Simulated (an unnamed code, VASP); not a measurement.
## B2O3 (glassy B2O3) in two plane-wave programs

One calculation is typed for both programs; each brings its own data sets. How far apart do they land? Of the first pair: The structure shown is the start of the unnamed-code relaxation below; VASP solves that cell, so the two are compared at the walk's first step.

Calculated with the unnamed code; plane waves, with VASP 6.6.1 beside it; PBEsol.

### Step 1. The structure

The cell holds 120 atoms: 48 B and 72 O. Cell: a = 11.551 Å, b = 11.551 Å, c = 11.551 Å, α = 90.0°, β = 90.0°, γ = 90.0°. As first built, before any earlier steps moved the atoms or strained the cell (in the runner's words): 120 atoms (48 B, 72 O) placed at random at 1.8 g/cm^3, melted at 3000 K for 20 ps at fixed volume with the Buckingham and Coulomb pair potential of Guillot and Sator (Geochim. Cosmochim. Acta 71, 1249 (2007)) with the boron terms of Wang et al. (J. Non-Cryst. Solids 498, 294 (2018)). Quenched from 3000 K to 300 K at 20 K/ps and fixed volume, held 5 ps. The density is a measured one.

### Step 2. The unnamed code: relaxation, PBEsol

The unnamed code runs on its default PAW (the set named soft_2) files.

The two programs are compared at the cell with which this relaxation starts, whose forces are those of its first step.

The input, input.yaml:

```yaml
crystal:
  lattice:
    - [11.5514, 0.0, 0.0]
    - [0.0, 11.5514, 0.0]
    - [0.0, 0.0, 11.5514]
  atoms:
    - { symbol: B, position: [0.51917, 0.84195, 0.99604] }
    - { symbol: B, position: [0.98366, 0.39424, 0.4626] }
    - { symbol: B, position: [0.964, 0.51337, 0.65742] }
    - { symbol: B, position: [0.02673, 0.61564, 0.9472] }
    - { symbol: B, position: [0.07504, 0.9276, 0.71772] }
    - { symbol: B, position: [0.84547, 0.85786, 0.6888] }
    - { symbol: B, position: [0.18421, 0.01397, 0.5282] }
    - { symbol: B, position: [0.66417, 0.01478, 0.69326] }
    - { symbol: B, position: [0.65958, 0.65836, 0.93235] }
    - { symbol: B, position: [0.58478, 0.26982, 0.014] }
    - { symbol: B, position: [0.73276, 0.8587, 0.23607] }
    - { symbol: B, position: [0.12346, 0.44224, 0.8227] }
    - { symbol: B, position: [0.03538, 0.85432, 0.92708] }
    - { symbol: B, position: [0.89157, 0.17413, 0.62457] }
    - { symbol: B, position: [0.14404, 0.9048, 0.32002] }
    - { symbol: B, position: [0.60168, 0.36816, 0.61852] }
    - { symbol: B, position: [0.39808, 0.87614, 0.42061] }
    - { symbol: B, position: [0.55756, 0.40374, 0.83837] }
    - { symbol: B, position: [0.37218, 0.53106, 0.90916] }
    - { symbol: B, position: [0.34666, 0.35284, 0.29531] }
    - { symbol: B, position: [0.8467, 0.3361, 0.27435] }
    - { symbol: B, position: [0.95311, 0.15601, 0.16159] }
    - { symbol: B, position: [0.52808, 0.57493, 0.29487] }
    - { symbol: B, position: [0.11512, 0.21856, 0.01055] }
    - { symbol: B, position: [0.42175, 0.13611, 0.24875] }
    - { symbol: B, position: [0.82618, 0.65645, 0.28534] }
    - { symbol: B, position: [0.6167, 0.37052, 0.21986] }
    - { symbol: B, position: [0.32346, 0.75291, 0.82566] }
    - { symbol: B, position: [0.13936, 0.6161, 0.55719] }
    - { symbol: B, position: [0.62858, 0.05354, 0.32434] }
[... 84 atom lines left out ...]
    - { symbol: O, position: [0.48171, 0.64693, 0.59255] }
    - { symbol: O, position: [0.03759, 0.36496, 0.78242] }
    - { symbol: O, position: [0.05429, 0.2067, 0.90543] }
    - { symbol: O, position: [0.92136, 0.66758, 0.35985] }
    - { symbol: O, position: [0.39872, 0.2425, 0.29916] }
    - { symbol: O, position: [0.60053, 0.47933, 0.57052] }
kpoints:
  mp_grid: { grid: [1, 1, 1] }
hamiltonian:
  xc: pbesol
scf:
  occupations: { method: fixed }
output:
  forces: true
relax:
  f_tol: 0.05
  max_steps: 150
  cell: {}
```

Command:

```sh
> dft run input.yaml --threads 4 --pin off --max-ram 8192MiB --backend cpu --events-out ev --progress --plain --runs-dir out
```

Numbers of over 12 decimals in the logs are rounded to 6 here.

What it wrote:

```text
Engine: dft, x86_64-unknown-linux-gnu
Pseudopotentials: kind: paw
Pseudopotential: B, paw, valence charge 3, recommended cutoff 420 eV (normal), B.paw
Pseudopotential: O, paw, valence charge 6, recommended cutoff 420 eV (normal), O.paw
Functional definition: PBEsol
  exchange = pbesol_x
  correlation = pbesol_c
Crystal: 120 atoms, lattice volume = 1541.359 Å³
Basis set: ecut = 420 eV, 30095 PW (Γ), exchange–correlation on 160×160×160 points (8 copies of the dense FFT grid, shifted against one another)
Bands: 408, of which v1, the nominal top of the filled ones, is band 288 counted from 1 (287 counted from 0)
Symmetry: 1 space group operations
Space group: P1 (ITA 1), of the structure as read, at distance tolerance 1.2e-4 Å
k-points: 1
Non-local potential: B, projectors of the file, l = 0: 2, l = 1: 2, l = 2: 1
Non-local potential: O, projectors of the file, l = 0: 2, l = 1: 2, l = 2: 1
PAW form: soft (Blöchl's): semilocal exchange-correlation on the pseudo side does not see the compensation charge
PAW frozen core: B, regenerated for the run's functional, and the local potential with it (the file was generated under x = pbe(κ = 0.804, μ = 0.219515), c = pbe(β = 0.066725))
PAW frozen core: O, regenerated for the run's functional, and the local potential with it (the file was generated under x = pbe(κ = 0.804, μ = 0.219515), c = pbe(β = 0.066725))
PAW one-centre angular grid: B, 110 points (default); XC on 64 Gauss nodes
PAW one-centre angular grid: O, 110 points (default); XC on 64 Gauss nodes
Initial density: superposition of atomic densities (neutral atoms: chi_scale 0, normalization atom), corrected by the library's trained network
Initial wavefunctions: pseudopotential atomic-orbital guess
Functional: x = pbesol(κ = 0.804, μ = 0.123457), c = pbesol(β = 0.046)
SCF iter   1: F=—  HF=-47793.414415 eV  |F-HF|=—  |Δ(HF+E_count)|=         —  Δρ=1.19e-2  dr2=1.75e0  ethr=1.77e-3  ⟨swp⟩=6.0  Hψ=1317  notcnv=0  defer=118
preconditioner: auto → Resta (q_TF=auto, 2.315 Å⁻¹)  ε∞=2.9  [insulator: Δε(μ)=4.431 eV  Ē_g=16.492 eV  n_scr=340 (ndim 8)  ℏωp=22.7 eV  f_vac=0.240  ε∞_Penn≈2.9]
SCF iter   2: F=—  HF=-47792.961860 eV  |F-HF|=—  |Δ(HF+E_count)|=   4.53e-1  Δρ=2.55e-3  dr2=5.72e-2  ethr=3.03e-4  ⟨swp⟩=3.0  Hψ=636  notcnv=0  defer=118
SCF iter   3: F=—  HF=-47792.963310 eV  |F-HF|=—  |Δ(HF+E_count)|=   1.45e-3  Δρ=1.18e-3  dr2=1.93e-2  ethr=9.92e-6  ⟨swp⟩=4.0  Hψ=514  notcnv=0  defer=86
automatic band count: iteration 3 solves 376 bands in place of 408: the levels show a gap, and the empty bands left out lie too high to hold charge; the band table lists the bands solved (type scf.n_extra_bands for more)
SCF iter   4: F=—  HF=-47792.967128 eV  |F-HF|=—  |Δ(HF+E_count)|=   3.82e-3  Δρ=7.41e-4  dr2=6.86e-3  ethr=3.35e-6  ⟨swp⟩=4.0  Hψ=584  notcnv=0  defer=86
SCF iter   5: F=—  HF=-47792.966854 eV  |F-HF|=—  |Δ(HF+E_count)|=   2.74e-4  Δρ=1.36e-4  dr2=4.04e-4  ethr=1.19e-6  ⟨swp⟩=2.0  Hψ=510  notcnv=0  defer=86
SCF iter   6: F=—  HF=-47792.967054 eV  |F-HF|=—  |Δ(HF+E_count)|=   2.00e-4  Δρ=3.07e-5  dr2=2.35e-5  ethr=7.01e-8  ⟨swp⟩=3.0  Hψ=580  notcnv=0  defer=86
SCF iter   7: F=—  HF=-47792.966995 eV  |F-HF|=—  |Δ(HF+E_count)|=   5.96e-5  Δρ=2.18e-5  dr2=6.07e-6  ethr=4.08e-9  ⟨swp⟩=2.0  Hψ=599  notcnv=0  defer=86
SCF iter   8: F=—  HF=-47792.966995 eV  |F-HF|=—  |Δ(HF+E_count)|=   4.46e-7  Δρ=4.86e-6  dr2=3.57e-7  ethr=1.05e-9  ⟨swp⟩=2.0  Hψ=562  notcnv=0  defer=86
SCF iter   9: F=-47792.966996 eV  HF=-47792.966996 eV  |F-HF|=1.36e-8  |Δ(HF+E_count)|=   4.72e-7  Δρ=2.25e-6  dr2=7.15e-8  ethr=1.74e-11  ⟨swp⟩=4.0  Hψ=1123  notcnv=0
SCF 1 converged in 9 iterations: F = -47792.966996 eV  dr2 = 7.15e-8
  greatest PAW one-centre occupation: 0.860 electrons in one spin orbital (limit 2), on the O atom at site 63 (counted from 0), in its partial waves of l = 0
relax step   1: F+E_penalty+E_count = -47792.96699571 eV  Δ(F+E_penalty+E_count) = +0.000e0 eV  max|allowed force component| = 2.672e0 eV/Å  Δτ_max = 0.0000 Å  P = -10.948 GPa  Ω = 1541.359 Å³  (9 SCF iters, dr2 threshold 1.00e-7 eV, accepted)
Crystal: 120 atoms, lattice volume = 1490.882 Å³
Basis set: ecut = 420 eV, 29057 PW (Γ), exchange–correlation on 160×160×160 points (8 copies of the dense FFT grid, shifted against one another)
Initial density: handed on by an earlier stage of this run
Initial wavefunctions: those handed on with the density
iter 1 solved again at ethr=3.48e-4 eV; its pass at ethr=3.10e-3 eV (dr2=2.00e0 eV) is discarded
SCF iter   1: F=—  HF=-47801.233169 eV  |F-HF|=—  |Δ(HF+E_count)|=         —  Δρ=1.51e-2  dr2=2.01e0  ethr=3.48e-4  ⟨swp⟩=2.0  Hψ=1281  notcnv=0  defer=81
automatic band count: iteration 1 solves 376 bands in place of 408: the levels show a gap, and the empty bands left out lie too high to hold charge; the band table lists the bands solved (type scf.n_extra_bands for more)
[...]
- { symbol: B, position: [0.866789, 0.207951, 0.625276] }
    - { symbol: B, position: [0.175001, 0.887043, 0.303809] }
    - { symbol: B, position: [0.553064, 0.343490, 0.615825] }
    - { symbol: B, position: [0.407299, 0.795459, 0.464229] }
    - { symbol: B, position: [0.486688, 0.407530, 0.854522] }
    - { symbol: B, position: [0.321733, 0.538906, 0.957675] }
    - { symbol: B, position: [0.327893, 0.302999, 0.257138] }
    - { symbol: B, position: [0.849636, 0.331533, 0.230448] }
    - { symbol: B, position: [0.963216, 0.167461, 0.126450] }
    - { symbol: B, position: [0.546463, 0.579010, 0.305072] }
    - { symbol: B, position: [0.083132, 0.258805, -0.00848187] }
    - { symbol: B, position: [0.443693, 0.119495, 0.293479] }
    - { symbol: B, position: [0.903544, 0.700554, 0.255378] }
    - { symbol: B, position: [0.649411, 0.391654, 0.206331] }
    - { symbol: B, position: [0.319819, 0.747579, 0.902893] }
    - { symbol: B, position: [0.134240, 0.574562, 0.504532] }
    - { symbol: B, position: [0.650615, 0.042200, 0.350450] }
    - { symbol: B, position: [0.498250, -0.065013, 0.597960] }
    - { symbol: B, position: [0.269109, 0.282297, 0.677615] }
    - { symbol: B, position: [0.041756, 0.206224, 0.486017] }
    - { symbol: B, position: [0.093741, 0.705640, 0.337930] }
    - { symbol: B, position: [0.680960, 0.171728, 0.538233] }
    - { symbol: B, position: [0.377356, 0.700153, 0.659083] }
    - { symbol: B, position: [0.866000, 0.654057, 0.032089] }
[...]
- { symbol: B, position: [0.811850, 0.701136, 0.725526] }
    - { symbol: B, position: [0.479104, 0.770913, 0.244423] }
    - { symbol: B, position: [0.513085, 0.547687, 0.541292] }
    - { symbol: B, position: [0.235132, 0.374857, 0.062653] }
    - { symbol: B, position: [0.945576, 0.961881, 0.093977] }
    - { symbol: B, position: [0.982095, 0.300812, 0.793777] }
    - { symbol: B, position: [0.342405, 0.070717, 0.737545] }
    - { symbol: B, position: [0.315766, 0.965590, 0.952756] }
    - { symbol: O, position: [0.929019, 0.976309, 0.701015] }
    - { symbol: O, position: [0.308665, 0.655927, 0.974534] }
    - { symbol: O, position: [0.601393, 0.818143, 0.966769] }
    - { symbol: O, position: [0.489721, 0.857429, 0.500255] }
    - { symbol: O, position: [0.130270, 0.790051, 0.268105] }
    - { symbol: O, position: [0.750488, 0.402360, 0.254135] }
    - { symbol: O, position: [0.088252, 0.871417, 0.780478] }
    - { symbol: O, position: [0.537530, 0.391073, 0.964947] }
    - { symbol: O, position: [0.872380, 0.253182, 0.129292] }
    - { symbol: O, position: [0.068847, 0.188858, 0.089231] }
    - { symbol: O, position: [0.743540, 0.965724, 0.775282] }
    - { symbol: O, position: [0.391339, 0.785659, 0.337815] }
    - { symbol: O, position: [0.297193, 0.293442, 0.550546] }
    - { symbol: O, position: [0.540627, 0.075320, 0.340180] }
    - { symbol: O, position: [0.940690, 0.063117, 0.164725] }
    - { symbol: O, position: [0.532128, 0.349607, 0.743500] }
    - { symbol: O, position: [0.164120, 0.641439, 0.410068] }
    - { symbol: O, position: [0.215078, 0.374499, 0.751573] }
    - { symbol: O, position: [0.340670, 0.750699, 0.553745] }
    - { symbol: O, position: [0.560077, 0.470128, 0.249737] }
    - { symbol: O, position: [0.711103, 0.964186, 0.261640] }
    - { symbol: O, position: [0.878075, 0.883778, 0.131741] }
    - { symbol: O, position: [0.638640, 0.302064, 0.123096] }
    - { symbol: O, position: [0.578642, 0.237142, 0.550500] }
[...]
- { symbol: O, position: [0.525211, 0.605690, 0.432758] }
    - { symbol: O, position: [0.323904, 1.036395, 0.058600] }
    - { symbol: O, position: [0.459242, 0.606000, 0.648536] }
    - { symbol: O, position: [0.016074, 0.403850, 0.765911] }
    - { symbol: O, position: [0.022630, 0.239427, 0.890358] }
    - { symbol: O, position: [0.987576, 0.679658, 0.332475] }
    - { symbol: O, position: [0.425013, 0.234666, 0.276217] }
    - { symbol: O, position: [0.554295, 0.434357, 0.539886] }
```

Run time: 6.3 min. Hardware: 4 threads of Intel Xeon Platinum 8375C at 2.90GHz (Ice Lake), shared host; peak memory 1.9 GiB.

### Step 3. VASP: single point, PBEsol, start cell, pair 1

The same cell, functional and mesh now go to VASP, with its own data sets.

Lines of VASP's logs that name or quote its potential files are left out.

The input, INCAR:

```
SYSTEM = B2O3
PREC = Accurate
ENCUT = 520
EDIFF = 1E-06
NELM = 120
ISMEAR = 0
SIGMA = 0.01
LREAL = Auto
ALGO = Normal
GGA = PS
NBANDS = 384
LORBIT = 11
LWAVE = .FALSE.
LCHARG = .FALSE.
ISIF = 2
LASPH = .TRUE.
GGA_COMPAT = .FALSE.
EFERMI = MIDGAP
NCORE = 4
```

The input, POSCAR:

```
B2O3
1.0
   11.5514000000      0.0000000000      0.0000000000
    0.0000000000     11.5514000000      0.0000000000
    0.0000000000      0.0000000000     11.5514000000
B O
48 72
Direct
    0.5191665080      0.8419498935      0.9960437696
    0.9836556608      0.3942379279      0.4626019357
    0.9640043631      0.5133663452      0.6574181484
    0.0267326904      0.6156396627      0.9472012050
    0.0750385235      0.9276018491      0.7177225271
    0.8454732760      0.8578613848      0.6887996260
    0.1842114376      0.0139723324      0.5281957165
    0.6641705767      0.0147774296      0.6932579601
    0.6595823883      0.6583617570      0.9323458628
    0.5847776027      0.2698201084      0.0139983032
    0.7327596655      0.8587011098      0.2360666240
    0.1234568970      0.4422407674      0.8226968160
    0.0353809928      0.8543206884      0.9270824316
    0.8915715844      0.1741260800      0.6245736448
    0.1440431463      0.9047994183      0.3200218155
    0.6016759873      0.3681631664      0.6185224302
    0.3980816178      0.8761362259      0.4206070260
    0.5575601226      0.4037432692      0.8383659124
    0.3721799955      0.5310611701      0.9091625258
    0.3466592794      0.3528403484      0.2953061967
    0.8467025642      0.3360977890      0.2743476981
    0.9531139083      0.1560070641      0.1615908028
    0.5280831761      0.5749259830      0.2948733487
    0.1151202452      0.2185622522      0.0105528334
    0.4217497446      0.1361133715      0.2487490694
    0.8261769136      0.6564485690      0.2853420365
    0.6166958118      0.3705178593      0.2198607961
    0.3234586284      0.7529130668      0.8256574961
    0.1393597313      0.6160984816      0.5571878733
    0.6285818169      0.0535432935      0.3243416382
[... 84 atom lines left out ...]
    0.4817078449      0.6469259137      0.5925515522
    0.0375885174      0.3649600914      0.7824159842
    0.0542877920      0.2067022179      0.9054313763
    0.9213601814      0.6675814187      0.3598524854
    0.3987222328      0.2424987447      0.2991585436
    0.6005332687      0.4793271811      0.5705195907
```

The input, KPOINTS:

```
Automatic mesh
0
Gamma
1 1 1
0 0 0
```

PAW data sets: B and O (PBE family, release 64).

Command:

```sh
> mpirun -np 16 vasp_gam
```

What it wrote:

```text
[banner, memory and clock lines left out]
running   16 mpi-ranks, on    1 nodes
[...]
|                                                                             |
|               ----> ADVICE to this user running VASP <----                  |
|                                                                             |
|     You enforced a specific xc type in the INCAR file but a different       |
|     [... a line on the potential file left out ...]
|     I HOPE YOU KNOW WHAT YOU ARE DOING!                                     |
|                                                                             |

 LDA part: xc-table for (Slater+PW92), standard interpolation
 POSCAR, INCAR and KPOINTS ok, starting setup
[...]
entering main loop
       N       E                     dE             d eps       ncg     rms          rms(c)
DAV:   1     0.502796242195E+04    0.50280E+04   -0.34387E+05   800   0.147E+03
DAV:   2    -0.606563214332E+03   -0.56345E+04   -0.54065E+04   944   0.370E+02
DAV:   3    -0.105538762130E+04   -0.44882E+03   -0.44396E+03   904   0.108E+02
DAV:   4    -0.106420353763E+04   -0.88159E+01   -0.87780E+01   912   0.163E+01
[...]
DAV:  17    -0.980528124940E+03    0.65000E-05   -0.24117E-05   880   0.178E-02    0.913E-03
DAV:  18    -0.980528125219E+03   -0.27917E-06   -0.18487E-05   864   0.112E-02    0.350E-03
DAV:  19    -0.980528125244E+03   -0.24491E-07   -0.40987E-06   776   0.477E-03
   1 F= -.98052813E+03 E0= -.98052813E+03  d E =0.000000E+00
```

Parts of OUTCAR (step 3):

```text
  FREE ENERGIE OF THE ION-ELECTRON SYSTEM (eV)
  ---------------------------------------------------
  free  energy   TOTEN  =      -980.5281252439 eV

  energy  without entropy=     -980.5281252439  energy(sigma->0) =     -980.52812524
```

The run ends at a pressure of -10.73 GPa, with forces up to 2.9 eV/Å.

(Continued in part 2 of 2.)

[Lines on the potential files, build, host, timing and source positions are cut from VASP's logs without a mark.]

[Logs are printed without paths, hosts, clocks, repeated set-up lines and the standing remarks that a program may print on its own settings, such as how far it seeks lower states.]

[Hosts, paths, dates, database ids (printed as entryN), source tags and the programs' standing remarks are cut or masked in the printed files.]

[VASP runs that did not converge can be left out without a line of their own.]
